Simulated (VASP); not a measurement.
# Cr4GaCuS8 (F-43m) in VASP: single point with r2SCAN

Aim: the single point of Cr4GaCuS8 with r2SCAN.

Everything below comes from runs of VASP 6.6.1. Logs are shortened: lines on timing, memory, paths and dates and some standing lists are left out, and cuts for length are marked.

## (1) The cell of the first run

Symmetry: F-43m, No. 216, cubic system. The conventional cell has a = 9.950 Å, b = 9.950 Å, c = 9.950 Å, α = 90.00°, β = 90.00°, γ = 90.00°. Cr (site symmetry 3m) has 6 S at 2.37 to 2.45 Å within 3.1 Å. Ga (site symmetry -43m) has 4 S at 2.30 Å within 3.0 Å. Within 3.0 Å of Cu (site symmetry -43m) lie 4 S at 2.29 Å. S (site symmetry 3m) has 1 Cu at 2.29 Å and 3 Cr at 2.37 Å within 3.0 Å. S (site symmetry 3m) has 1 Ga at 2.30 Å and 3 Cr at 2.45 Å within 3.0 Å.

## (2) Single point, r2SCAN, collinear spin, ferromagnetic start

POSCAR

```
Cr4GaCuS8
1.0
    0.0000000000      4.9751126807      4.9751126807
    4.9751126807      0.0000000000      4.9751126807
    4.9751126807      4.9751126807      0.0000000000
Cr Ga Cu S
4 1 1 8
Direct
    0.8788666981      0.8788666981      0.3633999058
    0.3633999058      0.8788666981      0.8788666981
    0.8788666981      0.8788666981      0.8788666981
    0.8788666981      0.3633999058      0.8788666981
    0.5000000000      0.5000000000      0.5000000000
    0.2500000000      0.2500000000      0.2500000000
    0.1169963237      0.1169963237      0.6490110288
    0.6490110288      0.1169963237      0.1169963237
    0.1169963237      0.1169963237      0.1169963237
    0.1169963237      0.6490110288      0.1169963237
    0.6333755505      0.6333755505      0.0998733484
    0.0998733484      0.6333755505      0.6333755505
    0.6333755505      0.6333755505      0.6333755505
    0.6333755505      0.0998733484      0.6333755505
```

INCAR.step1

```
SYSTEM = Cr4GaCuS8
PREC = Accurate ; ENCUT = 520
ISMEAR = 0 ; SIGMA = 0.1
LREAL = .False. ; LASPH = .True.
NELM = 150 ; ISPIN = 2
MAGMOM = 3 3 3 3 0 0 0 0 0 0 0 0 0 0 ; LMAXMIX = 4
NBANDS = 77 ; GGA = PE
ALGO = Normal ; EDIFF = 1E-4
LWAVE = .True. ; LCHARG = .False.
KPAR = 4
```

INCAR.step2

```
SYSTEM = Cr4GaCuS8
PREC = Accurate ; ENCUT = 520
EDIFF = 1E-7 ; ISMEAR = 0
SIGMA = 0.1 ; LREAL = .False.
LASPH = .True. ; NELM = 150
ALGO = Normal ; ISIF = 2
LWAVE = .False. ; LCHARG = .False.
ISPIN = 2 ; MAGMOM = 3 3 3 3 0 0 0 0 0 0 0 0 0 0
LORBIT = 11 ; LMAXMIX = 4
METAGGA = R2SCAN ; LMIXTAU = .True.
NBANDS = 77 ; ISTART = 1
KPAR = 4
```

KPOINTS

```
Automatic mesh
0
Gamma
  6 6 6
  0 0 0
```

Potentials or basis: VASP PAW PBE potentials, release 64 (Cr_pv, Ga_d, Cu, S).

Run with:

```sh
> cat potpaw_PBE.64/Cr_pv/POTCAR potpaw_PBE.64/Ga_d/POTCAR potpaw_PBE.64/Cu/POTCAR potpaw_PBE.64/S/POTCAR > POTCAR
> cp INCAR.step1 INCAR
> mpirun -np 4 vasp_std > vasp.out
> cp INCAR.step2 INCAR
> mpirun -np 4 vasp_std > vasp.out
```

OUTCAR:

```text
SYSTEM = Cr4GaCuS8
   PREC = Accurate
   ENCUT = 520
   EDIFF = 1E-7
   ISMEAR = 0
   LREAL = .False.
   LASPH = .True.
   NELM = 150
   ISIF = 2
   ISPIN = 2
   LORBIT = 11
   METAGGA = R2SCAN
   ISTART = 1

 ion  position               nearest neighbor table
   1  0.879  0.879  0.363-   9 2.37   8 2.37  10 2.37  12 2.45  14 2.45  13 2.45
   2  0.363  0.879  0.879-   9 2.37   7 2.37  10 2.37  14 2.45  11 2.45  13 2.45
   3  0.879  0.879  0.879-   8 2.37  10 2.37   7 2.37  11 2.45  12 2.45  14 2.45
   4  0.879  0.363  0.879-   9 2.37   8 2.37   7 2.37  12 2.45  11 2.45  13 2.45
   5  0.500  0.500  0.500-  13 2.30  12 2.30  11 2.30  14 2.30
   6  0.250  0.250  0.250-   7 2.29   8 2.29  10 2.29   9 2.29
   7  0.117  0.117  0.649-   6 2.29   3 2.37   4 2.37   2 2.37
   8  0.649  0.117  0.117-   6 2.29   3 2.37   4 2.37   1 2.37
   9  0.117  0.117  0.117-   6 2.29   2 2.37   4 2.37   1 2.37
  10  0.117  0.649  0.117-   6 2.29   3 2.37   1 2.37   2 2.37
  11  0.633  0.633  0.100-   5 2.30   4 2.45   2 2.45   3 2.45
  12  0.100  0.633  0.633-   5 2.30   4 2.45   1 2.45   3 2.45
  13  0.633  0.633  0.633-   5 2.30   2 2.45   4 2.45   1 2.45
  14  0.633  0.100  0.633-   5 2.30   2 2.45   1 2.45   3 2.45

  LATTYP: Found a face centered cubic cell.
 ALAT       =     9.9502253614

  Lattice vectors:

 A1 = (   0.0000000000,   4.9751126807,   4.9751126807)
 A2 = (   4.9751126807,   0.0000000000,   4.9751126807)
 A3 = (   4.9751126807,   4.9751126807,   0.0000000000)

Analysis of symmetry for initial positions (statically):
=====================================================================
 Subroutine PRICEL returns:
 Original cell was already a primitive cell.

 Routine SETGRP: Setting up the symmetry group for a
 face centered cubic supercell.

 Subroutine GETGRP returns: Found 24 space group operations
 (whereof 24 operations were pure point group operations)
 out of a pool of 48 trial point group operations.

The static configuration has the point symmetry T_d .

Analysis of symmetry for dynamics (positions and initial velocities):
=====================================================================
 Subroutine PRICEL returns:
 Original cell was already a primitive cell.

 Routine SETGRP: Setting up the symmetry group for a
 face centered cubic supercell.

 Subroutine GETGRP returns: Found 24 space group operations
 (whereof 24 operations were pure point group operations)
 out of a pool of 48 trial point group operations.

The dynamic configuration has the point symmetry T_d .

Analysis of structural, dynamic, and magnetic symmetry:
=====================================================================
 Subroutine PRICEL returns:
 Original cell was already a primitive cell.

 Routine SETGRP: Setting up the symmetry group for a
 face centered cubic supercell.

 Subroutine GETGRP returns: Found 24 space group operations
 (whereof 24 operations were pure point group operations)
 out of a pool of 48 trial point group operations.

The overall configuration has the point symmetry T_d .

 Subroutine INISYM returns: Found 24 space group operations
 (whereof 24 operations are pure point group operations),
 and found     1 'primitive' translations

----------------------------------------------------------------------------------------

                                     Primitive cell

  volume of cell :     246.2855

  direct lattice vectors                    reciprocal lattice vectors
     0.000000000  4.975112681  4.975112681    -0.100500236  0.100500236  0.100500236
     4.975112681  0.000000000  4.975112681     0.100500236 -0.100500236  0.100500236
     4.975112681  4.975112681  0.000000000     0.100500236  0.100500236 -0.100500236

  length of vectors
     7.035871827  7.035871827  7.035871827     0.174071515  0.174071515  0.174071515

  position of ions in fractional coordinates (direct lattice)
     0.878866698  0.878866698  0.363399906
     0.363399906  0.878866698  0.878866698
     0.878866698  0.878866698  0.878866698
     0.878866698  0.363399906  0.878866698
     0.500000000  0.500000000  0.500000000
     0.250000000  0.250000000  0.250000000
     0.116996324  0.116996324  0.649011029
     0.649011029  0.116996324  0.116996324
     0.116996324  0.116996324  0.116996324
     0.116996324  0.649011029  0.116996324
     0.633375550  0.633375550  0.099873348
[... 91 lines left out ...]
   POTIM  = 0.5000    time-step for ionic-motion
   TEBEG  =    0.0;   TEEND  =   0.0 temperature during run
   PSTRESS=    0.0 pullay stress
   NELECT =     120.0000    total number of electrons
   NUPDOWN=      -1.0000    fix difference up-down
   EMIN   =  10.00;   EMAX   =-10.00  energy-range for DOS
   EFERMI =   0.00;   METHOD = LEGACY
   ISMEAR =     0;   SIGMA  =   0.10  broadening in eV -4-tet -1-fermi 0-gaus
   EFERMI_NEDOS =   21; number of points for ismear=-14 and -15
   IALGO  =     38    algorithm
   IMIX   =      4    mixing-type and parameters
     AMIX     =   0.40;   BMIX     =  1.00
     AMIX_MAG =   1.60;   BMIX_MAG =  1.00
  volume/ion in A,a.u.               =      17.59       118.72
  Fermi-wavevector in a.u.,A,eV,Ry     =   1.288217  2.434377 22.578906  1.659503
  Thomas-Fermi vector in A             =   2.420184
   LORBIT       =     11    0 simple, 1 ext, 2 COOP (PROOUT), +10 PAW based schemes
   METAGGA = R2SCAN    functional components
   LHFCALC =     F    Hartree Fock is set to
   AEXX    =    0.0000 exact exchange contribution
   IVDW    =     0    specifies the selected vdW correction
   LEPSILON=     F    determine dielectric tensor
   LRPA    =     F    only Hartree local field effects (RPA)
 spin polarized calculation
 Gauss-broadening in eV      SIGMA  =   0.10
  energy-cutoff  :      520.00
  volume of cell :      246.29
 maximum number of plane-waves:      6710
 NGX is ok and might be reduce to    54
   NGX = 27   NGY = 27   NGZ = 27

 number of electron     119.9999975 magnetization      11.9978434

 Free energy of the ion-electron system (eV)
  ---------------------------------------------------
  ext. energy  EPLUGINS =         0.00000000
  ---------------------------------------------------
  free energy    TOTEN  =      -160.44132821 eV

  energy without entropy =     -160.44098051  energy(sigma->0) =     -160.44115436

 E-fermi :   5.6260     XC(G=0): -11.0699

 val. band max:        5.4429028743   @ k =  -0.1667   0.1667   0.0000
 cond. band min:       5.6769937072   @ k =   0.0000   0.0000   0.0000
 fundamental gap:      0.2340908330
 Fermi energy:         5.6259825918

 spin component 1

 k-point     1 :       0.0000    0.0000    0.0000
  band No.  band energies     occupation
      1     -40.4867      1.00000
      2     -40.4622      1.00000
      3     -40.4622      1.00000
      4     -40.4621      1.00000
      5     -40.4308      1.00000
      6     -40.4307      1.00000
[... 1189 lines left out ...]
     71       7.1911      0.00000
     72       7.1921      0.00000
 Fermi energy:         5.6259825918

 spin component 2

 k-point     1 :       0.0000    0.0000    0.0000
  band No.  band energies     occupation
      1     -36.5936      1.00000
      2     -36.5935      1.00000
      3     -36.5934      1.00000
      4     -36.5898      1.00000
      5     -36.5897      1.00000
      6     -36.5782      1.00000
[... 1189 lines left out ...]
     71       9.0291      0.00000
     72       9.2056      0.00000
 [bands above 72 left out]

------------------------ aborting loop because EDIFF is reached ----------------------------------------

  FORCE on cell =-STRESS in cart. coord.  units (eV):
  Direction    XX          YY          ZZ          XY          YZ          ZX
  --------------------------------------------------------------------------------------
  -------------------------------------------------------------------------------------
  Total        0.0140914      0.0140914      0.0140914      0.0000000      0.0000000      0.0000000
  in kB        0.0916695      0.0916695      0.0916695      0.0000000      0.0000000      0.0000000
  external PRESSURE =       0.0916695 kB  Pullay stress =       0.0000000 kB

 VOLUME and BASIS-vectors are now :
 -----------------------------------------------------------------------------
  energy-cutoff  :      520.00
  volume of cell :      246.29
      direct lattice vectors                 reciprocal lattice vectors
     0.000000000  4.975112681  4.975112681    -0.100500236  0.100500236  0.100500236
     4.975112681  0.000000000  4.975112681     0.100500236 -0.100500236  0.100500236
     4.975112681  4.975112681  0.000000000     0.100500236  0.100500236 -0.100500236

 POSITION                                       TOTAL-FORCE (eV/Angst)
 -----------------------------------------------------------------------------------
      6.18042      6.18042      8.74492        -0.001899     -0.001899      0.001899
      8.74492      6.18042      6.18042         0.001899     -0.001899     -0.001899
      8.74492      8.74492      8.74492         0.001899      0.001899      0.001899
      6.18042      8.74492      6.18042        -0.001899      0.001899     -0.001899
      4.97511      4.97511      4.97511         0.000000     -0.000000     -0.000000
      2.48756      2.48756      2.48756         0.000000     -0.000000     -0.000000
      3.81097      3.81097      1.16414         0.003019      0.003019     -0.003019
      1.16414      3.81097      3.81097        -0.003019      0.003019      0.003019
      1.16414      1.16414      1.16414        -0.003019     -0.003019     -0.003019
      3.81097      1.16414      3.81097         0.003019     -0.003019      0.003019
      3.64800      3.64800      6.30223        -0.004533     -0.004533      0.004533
      6.30223      3.64800      3.64800         0.004533     -0.004533     -0.004533
      6.30223      6.30223      6.30223         0.004533      0.004533      0.004533
      3.64800      6.30223      3.64800        -0.004533      0.004533     -0.004533
 -----------------------------------------------------------------------------------
    total drift:                               -0.000004     -0.000004     -0.000003

  FREE ENERGIE OF THE ION-ELECTRON SYSTEM (eV)
  ---------------------------------------------------
  free  energy   TOTEN  =      -160.4413282094 eV

  energy  without entropy=     -160.4409805083  energy(sigma->0) =     -160.44115436

 total charge

# of ion       s       p       d       tot
------------------------------------------
    1        0.421   6.279   4.040  10.741
    2        0.421   6.279   4.040  10.741
    3        0.421   6.279   4.040  10.741
    4        0.421   6.279   4.040  10.741
    5        0.787   0.744  10.059  11.590
    6        0.371   0.388   9.254  10.013
    7        1.316   2.453   0.000   3.769
    8        1.316   2.453   0.000   3.769
    9        1.316   2.453   0.000   3.769
   10        1.316   2.453   0.000   3.769
   11        1.313   2.464   0.000   3.777
   12        1.313   2.464   0.000   3.777
   13        1.313   2.464   0.000   3.777
   14        1.313   2.464   0.000   3.777
--------------------------------------------------
tot         13.361  45.914  35.475  94.750

 magnetization (x)

# of ion       s       p       d       tot
------------------------------------------
    1        0.073   0.039   2.899   3.011
    2        0.073   0.039   2.899   3.011
    3        0.073   0.039   2.899   3.011
    4        0.073   0.039   2.899   3.011
    5        0.022   0.033   0.001   0.056
    6        0.010   0.017  -0.073  -0.045
    7       -0.007  -0.094   0.000  -0.101
    8       -0.007  -0.094   0.000  -0.101
    9       -0.007  -0.094   0.000  -0.101
   10       -0.007  -0.094   0.000  -0.101
   11       -0.002  -0.052   0.000  -0.055
   12       -0.002  -0.052   0.000  -0.055
   13       -0.002  -0.052   0.000  -0.055
   14       -0.002  -0.052   0.000  -0.055
--------------------------------------------------
tot          0.290  -0.378  11.522  11.434
```

Wall time 37 min (4 MPI ranks of Intel Xeon Platinum 8375C at 2.90GHz (Ice Lake), shared host); peak memory 0.9 GiB.

What came out:

- Free energy: -160.4413 eV
- Pressure: 0.0 GPa
- Largest force: 0.008 eV/Å
- Band gap on the k mesh: 0.23 eV (least direct gap 0.26 eV)
- Net moment: 12.00 μB per cell
- Site moments: Cr +3.01; Ga +0.06; Cu -0.04; S -0.10, -0.06 (each value once) μB
- Valence electrons inside the program's atomic spheres: Cr 10.74; Ga 11.59; Cu 10.01; S 3.77, 3.78 (each value once)

Forces in eV/Å, atoms in the order of the input:
```
Cr  -0.002 -0.002  0.002
Cr   0.002 -0.002 -0.002
Cr   0.002  0.002  0.002
Cr  -0.002  0.002 -0.002
Ga   0.000  0.000  0.000
Cu   0.000  0.000  0.000
S    0.003  0.003 -0.003
S   -0.003  0.003  0.003
S   -0.003 -0.003 -0.003
S    0.003 -0.003  0.003
S   -0.005 -0.005  0.005
S    0.005 -0.005 -0.005
S    0.005  0.005  0.005
S   -0.005  0.005 -0.005
```

Levels at points of the mesh, in eV from the valence-band top:
Spin up:
| k point | band 64 | band 65 | band 66 | band 67 | band 68 | band 69 |
| --- | --- | --- | --- | --- | --- | --- |
| (0.00, 0.00, 0.00) | -0.03 | -0.03 | -0.03 | 1.73 | 1.73 | 1.73 |
| (0.50, 0.00, 0.00) | -0.38 | -0.25 | -0.25 | 1.67 | 1.74 | 1.75 |
| (0.50, 0.50, 0.00) | -0.36 | -0.13 | -0.13 | 1.21 | 1.26 | 1.26 |
Spin down:
| k point | band 52 | band 53 | band 54 | band 55 | band 56 | band 57 |
| --- | --- | --- | --- | --- | --- | --- |
| (0.00, 0.00, 0.00) | -0.04 | -0.04 | -0.04 | 0.23 | 1.37 | 1.37 |
| (0.50, 0.00, 0.00) | -0.95 | -0.41 | -0.41 | 1.66 | 2.01 | 2.01 |
| (0.50, 0.50, 0.00) | -1.20 | -0.64 | -0.64 | 1.64 | 1.80 | 2.48 |

Caveat: the PAW data sets were made with another functional, which shifts forces and pressure a little; only a ferromagnetic start was run, and an antiferromagnetic order may lie lower in energy. A k mesh can miss the band edges.
